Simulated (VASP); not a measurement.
# NaSnP in VASP: reference runs

Aim: a first look at NaSnP with PBE, on the cell as given.

Everything below comes from runs of VASP 6.6.1. Logs are shortened: lines on timing, memory, paths and dates and some standing lists are left out, and cuts for length are marked.

## 1. The cell of the first run

The cell holds a slab with vacuum, 12 atoms: a = 3.902 Å, b = 3.902 Å, c = 35.620 Å, α = 90.00°, β = 90.00°, γ = 120.00°.

## 2. Single point, PBE (the (0 0 1) slab of NaSnP, cut from the database cell, not relaxed)

File INCAR:

```
SYSTEM = NaSnP
  PREC = Accurate
  ENCUT = 520
  EDIFF = 1E-7
  ISMEAR = -1
  SIGMA = 0.05
  LREAL = .FALSE.
  LASPH = .TRUE.
  NELM = 60
  ALGO = Normal
  ISIF = 2
  LWAVE = .FALSE.
  LCHARG = .FALSE.
  LDIPOL = .TRUE.
  IDIPOL = 3
  DIPOL = 0.5 0.5 0.497
  GGA = PE
  NBANDS = 64
```

File KPOINTS:

```
Automatic mesh
0
G
  8 8 1
  0 0 0
```

File POSCAR:

```
NaSnP
1.0
    3.9022646192      0.0000000000      0.0000000000
   -1.9511323096      3.3794602925      0.0000000000
    0.0000000000      0.0000000000     35.6204518631
Sn P Na
4 4 4
Direct
    0.0000000000      0.0000000000      0.2105531965
    0.0000000000      0.0000000000      0.3733973932
    0.0000000000      0.0000000000      0.5362415899
    0.0000000000      0.0000000000      0.6990857866
    0.6666666700      0.3333333400      0.2472576792
    0.3333333300      0.6666666600      0.4101018759
    0.6666666700      0.3333333400      0.5729460726
    0.3333333300      0.6666666600      0.7357902693
    0.3333333300      0.6666666600      0.3009142134
    0.6666666700      0.3333333400      0.4637584101
    0.3333333300      0.6666666600      0.6266026068
    0.6666666700      0.3333333400      0.7894468035
```

Potentials or basis: VASP PAW PBE potentials, release 64 (Sn_d, P, Na_pv).

Command:

```console
$ cat potpaw_PBE.64/Sn_d/POTCAR potpaw_PBE.64/P/POTCAR potpaw_PBE.64/Na_pv/POTCAR > POTCAR
$ mpirun -np 1 vasp_std > vasp.out
```

OUTCAR:

```text
SYSTEM = NaSnP
   PREC = Accurate
   ENCUT = 520
   EDIFF = 1E-7
   ISMEAR = -1
   LREAL = .FALSE.
   LASPH = .TRUE.
   NELM = 60
   ISIF = 2
   GGA = PE

 ion  position               nearest neighbor table
   1  0.000  0.000  0.211-   5 2.60   5 2.60   5 2.60
   2  0.000  0.000  0.373-   6 2.60   6 2.60   6 2.60
   3  0.000  0.000  0.536-   7 2.60   7 2.60   7 2.60
   4  0.000  0.000  0.699-   8 2.60   8 2.60   8 2.60
   5  0.667  0.333  0.247-   1 2.60   1 2.60   1 2.60
   6  0.333  0.667  0.410-   2 2.60   2 2.60   2 2.60
   7  0.667  0.333  0.573-   3 2.60   3 2.60   3 2.60
   8  0.333  0.667  0.736-   4 2.60   4 2.60   4 2.60
   9  0.333  0.667  0.301-
  10  0.667  0.333  0.464-
  11  0.333  0.667  0.627-
  12  0.667  0.333  0.789-

  LATTYP: Found a hexagonal cell.
 ALAT       =     3.9022646192
 C/A-ratio  =     9.1281487390

  Lattice vectors:

 A1 = (   3.9022646192,   0.0000000000,   0.0000000000)
 A2 = (  -1.9511323096,   3.3794602925,   0.0000000000)
 A3 = (   0.0000000000,   0.0000000000,  35.6204518631)

Analysis of symmetry for initial positions (statically):
=====================================================================
 Subroutine PRICEL returns:
 Original cell was already a primitive cell.

 Routine SETGRP: Setting up the symmetry group for a
 hexagonal supercell.

 Subroutine GETGRP returns: Found  6 space group operations
 (whereof  6 operations were pure point group operations)
 out of a pool of 24 trial point group operations.

The static configuration has the point symmetry C_3v.

Analysis of symmetry for dynamics (positions and initial velocities):
=====================================================================
 Subroutine PRICEL returns:
 Original cell was already a primitive cell.

 Routine SETGRP: Setting up the symmetry group for a
 hexagonal supercell.

 Subroutine GETGRP returns: Found  6 space group operations
 (whereof  6 operations were pure point group operations)
 out of a pool of 24 trial point group operations.

The dynamic configuration has the point symmetry C_3v.

 Subroutine INISYM returns: Found  6 space group operations
 (whereof  6 operations are pure point group operations),
 and found     1 'primitive' translations

----------------------------------------------------------------------------------------

                                     Primitive cell

  volume of cell :     469.7464

  direct lattice vectors                    reciprocal lattice vectors
     3.902264619  0.000000000  0.000000000     0.256261453  0.147952619  0.000000000
    -1.951132310  3.379460293  0.000000000     0.000000000  0.295905237  0.000000000
     0.000000000  0.000000000 35.620451863     0.000000000  0.000000000  0.028073760

  length of vectors
     3.902264619  3.902264619 35.620451863     0.295905237  0.295905237  0.028073760

  position of ions in fractional coordinates (direct lattice)
     0.000000000  0.000000000  0.210553197
     0.000000000  0.000000000  0.373397393
     0.000000000  0.000000000  0.536241590
     0.000000000  0.000000000  0.699085787
     0.666666670  0.333333340  0.247257679
     0.333333330  0.666666660  0.410101876
     0.666666670  0.333333340  0.572946073
     0.333333330  0.666666660  0.735790269
     0.333333330  0.666666660  0.300914213
     0.666666670  0.333333340  0.463758410
     0.333333330  0.666666660  0.626602607
     0.666666670  0.333333340  0.789446803

  ion indices of the primitive-cell ions
   primitive index   ion index
                 1           1
                 2           2
                 3           3
                 4           4
                 5           5
                 6           6
                 7           7
                 8           8
                 9           9
                10          10
                11          11
                12          12

----------------------------------------------------------------------------------------

 KPOINTS: Automatic mesh

Automatic generation of k-mesh.
 Grid dimensions read from file:
 generate k-points for:    8    8    1

 Generating k-lattice:

  Cartesian coordinates                     Fractional coordinates (reciprocal lattice)
     0.032032682  0.018494077  0.000000000     0.125000000 -0.000000000  0.000000000
     0.000000000  0.036988155  0.000000000     0.000000000  0.125000000  0.000000000
     0.000000000  0.000000000  0.028073760     0.000000000  0.000000000  1.000000000

  Length of vectors
     0.036988155  0.036988155  0.028073760

  Shift w.r.t. Gamma in fractional coordinates (k-lattice)
     0.000000000  0.000000000  0.000000000

 Subroutine IBZKPT returns following result:
 ===========================================

 Found     10 irreducible k-points:

 Following reciprocal coordinates:
            Coordinates               Weight
  0.000000  0.000000  0.000000      1.000000
  0.125000  0.000000  0.000000      6.000000
  0.250000  0.000000  0.000000      6.000000
  0.375000  0.000000  0.000000      6.000000
  0.500000  0.000000  0.000000      3.000000
  0.125000  0.125000  0.000000      6.000000
  0.250000  0.125000  0.000000     12.000000
  0.375000  0.125000  0.000000     12.000000
  0.250000  0.250000  0.000000      6.000000
  0.375000  0.250000  0.000000      6.000000
   k-points           NKPTS =     10   k-points in BZ     NKDIM =     10   number of bands    NBANDS=     64
   number of dos      NEDOS =    301   number of ions     NIONS =     12
   total plane-waves  NPLWV = 243000
   dimension x,y,z NGX =    30 NGY =   30 NGZ =  270
   dimension x,y,z NGXF=    60 NGYF=   60 NGZF=  540
   ions per type =               4   4   4
   NGX,Y,Z   is equivalent  to a cutoff of  12.78, 12.78, 12.60 a.u.
   NGXF,Y,Z  is equivalent  to a cutoff of  25.56, 25.56, 25.20 a.u.
 SYSTEM =  NaSnP
   PREC   = accura    normal or accurate (medium, high low for compatibility)
   ISTART =      0    job   : 0-new  1-cont  2-samecut
   ICHARG =      2    charge: 1-file 2-atom 10-const
   ISPIN  =      1    spin polarized calculation?
   LNONCOLLINEAR =      F non collinear calculations
   LSORBIT =      F    spin-orbit coupling
   LASPH  =      T    aspherical Exc in radial PAW
   ENCUT  =  520.0 eV  38.22 Ry    6.18 a.u.   7.26  7.26 66.23*2*pi/ulx,y,z
   NELM   =     60;   NELMIN=  2; NELMDL= -5     # of ELM steps
   EDIFF  = 0.1E-06   stopping-criterion for ELM
   LREAL  =      F    real-space projection
   EDIFFG = 0.1E-05   stopping-criterion for IOM
   NSW    =      0    number of steps for IOM
   IBRION =     -1    ionic relax: 0-MD 1-quasi-New 2-CG
   NFREE  =      0    steps in history (QN), initial steepest desc. (CG)
   ISIF   =      2    stress and relaxation
   ISYM   =      2    0-nonsym 1-usesym 2-fastsym
   POTIM  = 0.5000    time-step for ionic-motion
   TEBEG  =    0.0;   TEEND  =   0.0 temperature during run
   PSTRESS=    0.0 pullay stress
   NELECT =     104.0000    total number of electrons
   NUPDOWN=      -1.0000    fix difference up-down
   EMIN   =  10.00;   EMAX   =-10.00  energy-range for DOS
   EFERMI =   0.00;   METHOD = LEGACY
   ISMEAR =    -1;   SIGMA  =   0.05  broadening in eV -4-tet -1-fermi 0-gaus
   EFERMI_NEDOS =   21; number of points for ismear=-14 and -15
   IALGO  =     38    algorithm
   IMIX   =      4    mixing-type and parameters
     AMIX     =   0.40;   BMIX     =  1.00
     AMIX_MAG =   1.60;   BMIX_MAG =  1.00
  volume/ion in A,a.u.               =      39.15       264.17
  Fermi-wavevector in a.u.,A,eV,Ry     =   0.990371  1.871531 13.345079  0.980836
  Thomas-Fermi vector in A             =   2.122037
   LORBIT       =      0    0 simple, 1 ext, 2 COOP (PROOUT), +10 PAW based schemes
   GGA     = PE    functional components
   LHFCALC =     F    Hartree Fock is set to
   AEXX    =    0.0000 exact exchange contribution
   IVDW    =     0    specifies the selected vdW correction
   LEPSILON=     F    determine dielectric tensor
   LRPA    =     F    only Hartree local field effects (RPA)
 non-spin polarized calculation
  energy-cutoff  :      520.00
  volume of cell :      469.75
 maximum number of plane-waves:     12739
 NGX is ok and might be reduce to    30
   NGX = 15   NGY = 15   NGZ =133

 dipolmoment           0.000000      0.000000      0.167132 electrons x Angstroem

 number of electron     104.0000045 magnetization

 dipolmoment           0.000000      0.000000     -0.137675 electrons x Angstroem

 Free energy of the ion-electron system (eV)
  ---------------------------------------------------
  ext. energy  EPLUGINS =         0.00000000
  ---------------------------------------------------
  free energy    TOTEN  =       -44.89019696 eV

  energy without entropy =      -44.84742557  energy(sigma->0) =      -44.86881127

 E-fermi :   1.7498     XC(G=0):  -6.2038

 val. band max:        1.6994386199   @ k =   0.3750   0.0000   0.0000
 cond. band min:       1.7508471852   @ k =   0.2500   0.0000   0.0000
 fundamental gap:      0.0514085652
 Fermi energy:         1.7497825040

 k-point     1 :       0.0000    0.0000    0.0000
  band No.  band energies     occupation
      1     -23.6687      2.00000
      2     -23.6517      2.00000
      3     -23.6517      2.00000
      4     -23.0453      2.00000
      5     -23.0239      2.00000
      6     -23.0239      2.00000
[... 56 lines left out ...]
     63       5.0419      0.00000
     64       5.0419      0.00000

 k-point     2 :       0.1250    0.0000    0.0000
  band No.  band energies     occupation
      1     -23.6682      2.00000
      2     -23.6544      2.00000
      3     -23.6524      2.00000
      4     -23.0448      2.00000
      5     -23.0267      2.00000
      6     -23.0246      2.00000
[... 592 lines left out ...]
     63       5.1970      0.00000
     64       5.5829      0.00000

------------------------ aborting loop because EDIFF is reached ----------------------------------------

 vacuum level on the upper side and lower side of the slab       (xc-potential included)        -1.246         0.704

  FORCE on cell =-STRESS in cart. coord.  units (eV):
  Direction    XX          YY          ZZ          XY          YZ          ZX
  --------------------------------------------------------------------------------------
  -------------------------------------------------------------------------------------
  Total        2.9896928      2.9896928      1.3577194      0.0000000      0.0000000     -0.0000000
  in kB       10.1970293     10.1970293      4.6308117      0.0000000      0.0000000     -0.0000000
  external PRESSURE =       8.3416234 kB  Pullay stress =       0.0000000 kB

 VOLUME and BASIS-vectors are now :
 -----------------------------------------------------------------------------
  energy-cutoff  :      520.00
  volume of cell :      469.75
      direct lattice vectors                 reciprocal lattice vectors
     3.902264619  0.000000000  0.000000000     0.256261453  0.147952619  0.000000000
    -1.951132310  3.379460293  0.000000000     0.000000000  0.295905237  0.000000000
     0.000000000  0.000000000 35.620451863     0.000000000  0.000000000  0.028073760

 POSITION                                       TOTAL-FORCE (eV/Angst)
 -----------------------------------------------------------------------------------
      0.00000      0.00000      7.50000         0.000000     -0.000000     -0.151340
      0.00000      0.00000     13.30058        -0.000000      0.000000     -0.186546
      0.00000      0.00000     19.10117         0.000000     -0.000000     -0.200062
      0.00000      0.00000     24.90175         0.000000      0.000000     -0.215452
      1.95113      1.12649      8.80743        -0.000000     -0.000000      0.285165
      0.00000      2.25297     14.60801        -0.000000     -0.000000      0.214785
      1.95113      1.12649     20.40860         0.000000     -0.000000      0.235975
      0.00000      2.25297     26.20918        -0.000000     -0.000000      0.399480
      0.00000      2.25297     10.71870         0.000000     -0.000000     -0.185747
      1.95113      1.12649     16.51928        -0.000000     -0.000000     -0.037977
      0.00000      2.25297     22.31987         0.000000      0.000000     -0.063388
      1.95113      1.12649     28.12045        -0.000000     -0.000000     -0.094892
 -----------------------------------------------------------------------------------
    total drift:                               -0.000000     -0.000000      0.001471

  FREE ENERGIE OF THE ION-ELECTRON SYSTEM (eV)
  ---------------------------------------------------
  free  energy   TOTEN  =       -44.8901969600 eV

  energy  without entropy=      -44.8474255706  energy(sigma->0) =      -44.86881127

 vacuum level on the upper side and lower side of the slab         4.303         6.283
```

It took 8.5 min on 1 thread of Intel Xeon 6975P-C (Granite Rapids), shared host; peak memory 0.68 GiB.

What came out:

* Free energy: -44.8902 eV
* Largest force: 0.399 eV/Å
* Band gap on the k mesh: none (metal or under the smearing width)

Forces in eV/Å, atoms in the order of the input:
```
Sn   0.000  0.000 -0.151
Sn   0.000  0.000 -0.187
Sn   0.000  0.000 -0.200
Sn   0.000  0.000 -0.215
P    0.000  0.000  0.285
P    0.000  0.000  0.215
P    0.000  0.000  0.236
P    0.000  0.000  0.399
Na   0.000  0.000 -0.186
Na   0.000  0.000 -0.038
Na   0.000  0.000 -0.063
Na   0.000  0.000 -0.095
```
